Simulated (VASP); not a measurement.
# KCaF3 (Pm-3m) in VASP: further runs

The runs below take KCaF3 through single point, relaxation of cell and atoms, with PBEsol.

Everything below comes from runs of VASP 6.6.1. Logs are shortened: lines on timing, memory, paths and dates and some standing lists are left out, and cuts for length are marked.

## Step 1: The cell of the first run

Symmetry: Pm-3m, No. 221, cubic system. The conventional cell has a = 4.407 Å, b = 4.407 Å, c = 4.407 Å, α = 90.00°, β = 90.00°, γ = 90.00°. Within 4.1 Å of K (site symmetry m-3m) lie 12 F at 3.12 Å and 8 Ca at 3.82 Å. Within 2.9 Å of Ca (site symmetry m-3m) lie 6 F at 2.20 Å. Within 2.9 Å of F (site symmetry 4/mmm) lie 2 Ca at 2.20 Å.

## Step 2: Single point, PBEsol

INCAR

```
ALGO = Normal ; EDIFF = 1E-6
ENCUT = 520 ; GGA = PS
ISIF = 2 ; ISMEAR = 0
LASPH = True ; LCHARG = False
LREAL = False ; LWAVE = False
NBANDS = 28 ; NELM = 60
PREC = Accurate ; SIGMA = 0.02
```

KPOINTS

```
k-points
0
Gamma
  6 6 6
```

POSCAR

```
KCaF3
1.0
    4.4074306839      0.0000000000      0.0000000000
    0.0000000000      4.4074306839      0.0000000000
    0.0000000000      0.0000000000      4.4074306839
K Ca F
1 1 3
Direct
    0.5000000000      0.5000000000      0.5000000000
    0.0000000000      0.0000000000      0.0000000000
    0.0000000000      0.5000000000      0.0000000000
    0.0000000000      0.0000000000      0.5000000000
    0.5000000000      0.0000000000      0.0000000000
```

Potentials or basis: VASP PAW PBE potentials, release 64 (K_sv, Ca_sv, F).

Started as:

```sh
> cat potpaw_PBE.64/K_sv/POTCAR potpaw_PBE.64/Ca_sv/POTCAR potpaw_PBE.64/F/POTCAR > POTCAR
> mpirun -np 1 vasp_std > vasp.out
```

OUTCAR:

```text
EDIFF = 1E-6
   ENCUT = 520
   GGA = PS
   ISIF = 2
   ISMEAR = 0
   LASPH = True
   LREAL = False
   NELM = 60
   PREC = Accurate

 ion  position               nearest neighbor table
   1  0.500  0.500  0.500-
   2  0.000  0.000  0.000-   3 2.20   4 2.20   5 2.20   4 2.20   3 2.20   5 2.20
   3  0.000  0.500  0.000-   2 2.20   2 2.20
   4  0.000  0.000  0.500-   2 2.20   2 2.20
   5  0.500  0.000  0.000-   2 2.20   2 2.20

  LATTYP: Found a simple cubic cell.
 ALAT       =     4.4074306839

  Lattice vectors:

 A1 = (   4.4074306839,   0.0000000000,   0.0000000000)
 A2 = (   0.0000000000,   4.4074306839,   0.0000000000)
 A3 = (   0.0000000000,   0.0000000000,   4.4074306839)

Analysis of symmetry for initial positions (statically):
=====================================================================
 Subroutine PRICEL returns:
 Original cell was already a primitive cell.

 Routine SETGRP: Setting up the symmetry group for a
 simple cubic supercell.

 Subroutine GETGRP returns: Found 48 space group operations
 (whereof 48 operations were pure point group operations)
 out of a pool of 48 trial point group operations.

The static configuration has the point symmetry O_h .

Analysis of symmetry for dynamics (positions and initial velocities):
=====================================================================
 Subroutine PRICEL returns:
 Original cell was already a primitive cell.

 Routine SETGRP: Setting up the symmetry group for a
 simple cubic supercell.

 Subroutine GETGRP returns: Found 48 space group operations
 (whereof 48 operations were pure point group operations)
 out of a pool of 48 trial point group operations.

The dynamic configuration has the point symmetry O_h .

 Subroutine INISYM returns: Found 48 space group operations
 (whereof 48 operations are pure point group operations),
 and found     1 'primitive' translations

----------------------------------------------------------------------------------------

                                     Primitive cell

  volume of cell :      85.6163

  direct lattice vectors                    reciprocal lattice vectors
     4.407430684  0.000000000  0.000000000     0.226889558  0.000000000  0.000000000
     0.000000000  4.407430684  0.000000000     0.000000000  0.226889558  0.000000000
     0.000000000  0.000000000  4.407430684     0.000000000  0.000000000  0.226889558

  length of vectors
     4.407430684  4.407430684  4.407430684     0.226889558  0.226889558  0.226889558

  position of ions in fractional coordinates (direct lattice)
     0.500000000  0.500000000  0.500000000
     0.000000000  0.000000000  0.000000000
     0.000000000  0.500000000  0.000000000
     0.000000000  0.000000000  0.500000000
     0.500000000  0.000000000  0.000000000

  ion indices of the primitive-cell ions
   primitive index   ion index
                 1           1
                 2           2
                 3           3
                 4           4
                 5           5

----------------------------------------------------------------------------------------

 KPOINTS: k-points

Automatic generation of k-mesh.
 Grid dimensions read from file:
 generate k-points for:    6    6    6

 Generating k-lattice:

  Cartesian coordinates                     Fractional coordinates (reciprocal lattice)
     0.037814926  0.000000000  0.000000000     0.166666667  0.000000000  0.000000000
     0.000000000  0.037814926  0.000000000     0.000000000  0.166666667  0.000000000
     0.000000000  0.000000000  0.037814926     0.000000000  0.000000000  0.166666667

  Length of vectors
     0.037814926  0.037814926  0.037814926

  Shift w.r.t. Gamma in fractional coordinates (k-lattice)
     0.000000000  0.000000000  0.000000000

 Subroutine IBZKPT returns following result:
 ===========================================

 Found     20 irreducible k-points:

 Following reciprocal coordinates:
            Coordinates               Weight
  0.000000  0.000000  0.000000      1.000000
  0.166667  0.000000  0.000000      6.000000
  0.333333  0.000000  0.000000      6.000000
  0.500000  0.000000  0.000000      3.000000
  0.166667  0.166667  0.000000     12.000000
  0.333333  0.166667  0.000000     24.000000
[... 12 lines left out ...]
  0.500000  0.500000  0.333333      6.000000
  0.500000  0.500000  0.500000      1.000000
   k-points           NKPTS =     20   k-points in BZ     NKDIM =     20   number of bands    NBANDS=     28
   number of dos      NEDOS =    301   number of ions     NIONS =      5
   total plane-waves  NPLWV =  46656
   dimension x,y,z NGX =    36 NGY =   36 NGZ =   36
   dimension x,y,z NGXF=    72 NGYF=   72 NGZF=   72
   ions per type =               1   1   3
   NGX,Y,Z   is equivalent  to a cutoff of  13.58, 13.58, 13.58 a.u.
   NGXF,Y,Z  is equivalent  to a cutoff of  27.16, 27.16, 27.16 a.u.
 SYSTEM =  unknown system
   PREC   = accura    normal or accurate (medium, high low for compatibility)
   ISTART =      0    job   : 0-new  1-cont  2-samecut
   ICHARG =      2    charge: 1-file 2-atom 10-const
   ISPIN  =      1    spin polarized calculation?
   LNONCOLLINEAR =      F non collinear calculations
   LSORBIT =      F    spin-orbit coupling
   LASPH  =      T    aspherical Exc in radial PAW
   ENCUT  =  520.0 eV  38.22 Ry    6.18 a.u.   8.19  8.19  8.19*2*pi/ulx,y,z
   NELM   =     60;   NELMIN=  2; NELMDL= -5     # of ELM steps
   EDIFF  = 0.1E-05   stopping-criterion for ELM
   LREAL  =      F    real-space projection
   EDIFFG = 0.1E-04   stopping-criterion for IOM
   NSW    =      0    number of steps for IOM
   IBRION =     -1    ionic relax: 0-MD 1-quasi-New 2-CG
   NFREE  =      0    steps in history (QN), initial steepest desc. (CG)
   ISIF   =      2    stress and relaxation
   ISYM   =      2    0-nonsym 1-usesym 2-fastsym
   POTIM  = 0.5000    time-step for ionic-motion
   TEBEG  =    0.0;   TEEND  =   0.0 temperature during run
   PSTRESS=    0.0 pullay stress
   NELECT =      40.0000    total number of electrons
   NUPDOWN=      -1.0000    fix difference up-down
   EMIN   =  10.00;   EMAX   =-10.00  energy-range for DOS
   EFERMI =   0.00;   METHOD = LEGACY
   ISMEAR =     0;   SIGMA  =   0.02  broadening in eV -4-tet -1-fermi 0-gaus
   EFERMI_NEDOS =   21; number of points for ismear=-14 and -15
   IALGO  =     38    algorithm
   IMIX   =      4    mixing-type and parameters
     AMIX     =   0.40;   BMIX     =  1.00
     AMIX_MAG =   1.60;   BMIX_MAG =  1.00
  volume/ion in A,a.u.               =      17.12       115.55
  Fermi-wavevector in a.u.,A,eV,Ry     =   1.270309  2.400536 21.955513  1.613685
  Thomas-Fermi vector in A             =   2.403303
   LORBIT       =      0    0 simple, 1 ext, 2 COOP (PROOUT), +10 PAW based schemes
   GGA     = PS    functional components
   LHFCALC =     F    Hartree Fock is set to
   AEXX    =    0.0000 exact exchange contribution
   IVDW    =     0    specifies the selected vdW correction
   LEPSILON=     F    determine dielectric tensor
   LRPA    =     F    only Hartree local field effects (RPA)
 non-spin polarized calculation
 Gauss-broadening in eV      SIGMA  =   0.02
  energy-cutoff  :      520.00
  volume of cell :       85.62
 maximum number of plane-waves:      2325
 NGX is ok and might be reduce to    36
   NGX = 17   NGY = 17   NGZ = 17

 number of electron      39.9999963 magnetization

 Free energy of the ion-electron system (eV)
  ---------------------------------------------------
  ext. energy  EPLUGINS =         0.00000000
  ---------------------------------------------------
  free energy    TOTEN  =       -26.28606079 eV

  energy without entropy =      -26.28606079  energy(sigma->0) =      -26.28606079

 E-fermi :  -2.3687     XC(G=0):  -8.8699

 val. band max:       -2.5221391702   @ k =   0.5000   0.5000   0.5000
 cond. band min:       3.7163927370   @ k =   0.0000   0.0000   0.0000
 fundamental gap:      6.2385319072
 Fermi energy:        -2.3686799359

 k-point     1 :       0.0000    0.0000    0.0000
  band No.  band energies     occupation
      1     -37.5248      2.00000
      2     -28.9243      2.00000
      3     -21.6490      2.00000
      4     -21.5369      2.00000
      5     -21.5369      2.00000
      6     -18.8057      2.00000
[... 20 lines left out ...]
     27       8.9428      0.00000
     28       8.9428      0.00000

 k-point     2 :       0.1667    0.0000    0.0000
  band No.  band energies     occupation
      1     -37.5231      2.00000
      2     -28.9232      2.00000
      3     -21.7387      2.00000
      4     -21.5985      2.00000
      5     -21.5359      2.00000
      6     -18.8041      2.00000
[... 20 lines left out ...]
     27       8.8982      0.00000
     28       9.2267      0.00000

 k-point     3 :       0.3333    0.0000    0.0000
  band No.  band energies     occupation
      1     -37.5197      2.00000
      2     -28.9210      2.00000
      3     -21.9751      2.00000
      4     -21.6171      2.00000
      5     -21.5345      2.00000
      6     -18.8009      2.00000
[... 20 lines left out ...]
     27       8.7639      0.00000
     28       9.1601      0.00000

 k-point     4 :       0.5000    0.0000    0.0000
  band No.  band energies     occupation
      1     -37.5180      2.00000
      2     -28.9199      2.00000
      3     -22.0816      2.00000
      4     -21.6209      2.00000
      5     -21.5328      2.00000
      6     -18.7992      2.00000
[... 454 lines left out ...]
     27       9.1327      0.00000
     28       9.6641      0.00000

 k-point    19 :       0.5000    0.5000    0.3333
  band No.  band energies     occupation
      1     -37.5061      2.00000
      2     -28.9131      2.00000
      3     -22.0787      2.00000
      4     -22.0787      2.00000
      5     -21.9690      2.00000
      6     -18.1534      2.00000
[... 20 lines left out ...]
     27       9.1670      0.00000
     28       9.4979      0.00000

 k-point    20 :       0.5000    0.5000    0.5000
  band No.  band energies     occupation
      1     -37.5043      2.00000
      2     -28.9122      2.00000
      3     -22.0770      2.00000
      4     -22.0770      2.00000
      5     -22.0770      2.00000
      6     -17.9600      2.00000
[... 20 lines left out ...]
     27       8.7391      0.00000
     28      10.0317      0.00000

------------------------ aborting loop because EDIFF is reached ----------------------------------------

  FORCE on cell =-STRESS in cart. coord.  units (eV):
  Direction    XX          YY          ZZ          XY          YZ          ZX
  --------------------------------------------------------------------------------------
  -------------------------------------------------------------------------------------
  Total        0.0904018      0.0904018      0.0904018      0.0000000      0.0000000     -0.0000000
  in kB        1.6917305      1.6917305      1.6917305      0.0000000      0.0000000     -0.0000000
  external PRESSURE =       1.6917305 kB  Pullay stress =       0.0000000 kB

 VOLUME and BASIS-vectors are now :
 -----------------------------------------------------------------------------
  energy-cutoff  :      520.00
  volume of cell :       85.62
      direct lattice vectors                 reciprocal lattice vectors
     4.407430684  0.000000000  0.000000000     0.226889558  0.000000000  0.000000000
     0.000000000  4.407430684  0.000000000     0.000000000  0.226889558  0.000000000
     0.000000000  0.000000000  4.407430684     0.000000000  0.000000000  0.226889558

 POSITION                                       TOTAL-FORCE (eV/Angst)
 -----------------------------------------------------------------------------------
      2.20372      2.20372      2.20372         0.000000      0.000000      0.000000
      0.00000      0.00000      0.00000         0.000000      0.000000      0.000000
      0.00000      2.20372      0.00000         0.000000      0.000000      0.000000
      0.00000      0.00000      2.20372         0.000000      0.000000      0.000000
      2.20372      0.00000      0.00000         0.000000      0.000000      0.000000
 -----------------------------------------------------------------------------------
    total drift:                                0.000000      0.000000     -0.000000

  FREE ENERGIE OF THE ION-ELECTRON SYSTEM (eV)
  ---------------------------------------------------
  free  energy   TOTEN  =       -26.2860607938 eV

  energy  without entropy=      -26.2860607938  energy(sigma->0) =      -26.28606079
```

It took 97 s on 1 thread of AMD EPYC, shared host; peak memory 0.19 GiB.

What came out:

```
Free energy            : -26.2861 eV
Pressure               : 0.2 GPa
Band gap on the k mesh : 6.24 eV (least direct gap 6.38 eV)
```

Caveat: the PAW data sets were made with another functional, which shifts forces and pressure a little. A k mesh can miss the band edges.

## Step 3: Relaxation of cell and atoms, PBEsol

This run uses another cell than the first one, of 18.00 Å³/atom.

INCAR

```
PREC = Accurate ; ENCUT = 600
EDIFF = 1E-7 ; ISMEAR = 0
SIGMA = 0.02 ; LREAL = F
LASPH = T ; NELM = 100
ALGO = Normal ; ISIF = 3
LWAVE = F ; LCHARG = F
GGA = PS ; IBRION = 2
NSW = 100 ; EDIFFG = -0.005
```

KPOINTS

```
regular mesh
0
Gamma
  6 6 6
```

POSCAR, as its differences from that of step 2:

```diff
@@ -2,5 +2,5 @@
 1.0
-    4.4074306839      0.0000000000      0.0000000000
-    0.0000000000      4.4074306839      0.0000000000
-    0.0000000000      0.0000000000      4.4074306839
+    4.4817260000      0.0000000000      0.0000000000
+    0.0000000000      4.4817260000      0.0000000000
+    0.0000000000      0.0000000000      4.4817260000
 K Ca F
```

Potentials or basis: VASP PAW PBE potentials, release 64 (K_sv, Ca_sv, F).

Started as:

```sh
> cat potpaw_PBE.64/K_sv/POTCAR potpaw_PBE.64/Ca_sv/POTCAR potpaw_PBE.64/F/POTCAR > POTCAR
> mpirun -np 1 vasp_std > vasp.out
```

It took 3.7 min on 1 thread of AMD EPYC, shared host; peak memory 0.21 GiB.

The run converged. Its results:

```yaml
Free_energy: -26.3008 eV
Relaxed_volume: 17.16 Å³/atom
Relaxed_cell: a = 4.411 Å, b = 4.411 Å, c = 4.411 Å, α = 90.00°, β = 90.00°, γ = 90.00°
Space_group_after_relaxing_to_0.1_Å: Pm-3m (No. 221)
Energy_gained_by_relaxing: 6.3 meV/atom
Ionic_steps: 3
Pressure_after_relaxing: 0.0 GPa
Band_gap_on_the_k_mesh: 6.23 eV (least direct gap 6.38 eV)
```

The path:
```csv
step,energy change (eV),largest force (eV/Å),pressure (GPa),volume (Å³)
1,0.0000,0.0000,-2.27,90.02
2,-0.0296,0.0000,-0.56,86.74
3,-0.0313,0.0000,-0.01,85.82
```

Final structure:
```
K Ca F
1.0
     4.41087    0.00000    0.00000
     0.00000    4.41087    0.00000
     0.00000    0.00000    4.41087
K Ca F
1 1 3
Direct
  0.50000 0.50000 0.50000
  0.00000 0.00000 0.00000
  0.00000 0.50000 0.00000
  0.00000 0.00000 0.50000
  0.50000 0.00000 0.00000
```

Levels at points of the mesh, in eV from the valence-band top:
```tsv
k point	band 16	band 17	band 18	band 19	band 20	band 21	band 22	band 23	band 24
(0.00, 0.00, 0.00)	-0.41	-0.41	-0.14	-0.14	-0.14	6.23	8.97	8.97	8.97
(0.50, 0.00, 0.00)	-0.67	-0.67	-0.55	-0.22	-0.22	8.35	9.00	9.38	9.86
(0.50, 0.50, 0.00)	-0.74	-0.60	-0.60	-0.42	-0.01	9.36	9.62	9.62	9.63
(0.50, 0.50, 0.50)	-1.36	-1.36	0.00	0.00	0.00	9.81	9.81	9.81	10.28
```

Caveat: the PAW data sets were made with another functional, which shifts forces and pressure a little. A k mesh can miss the band edges.
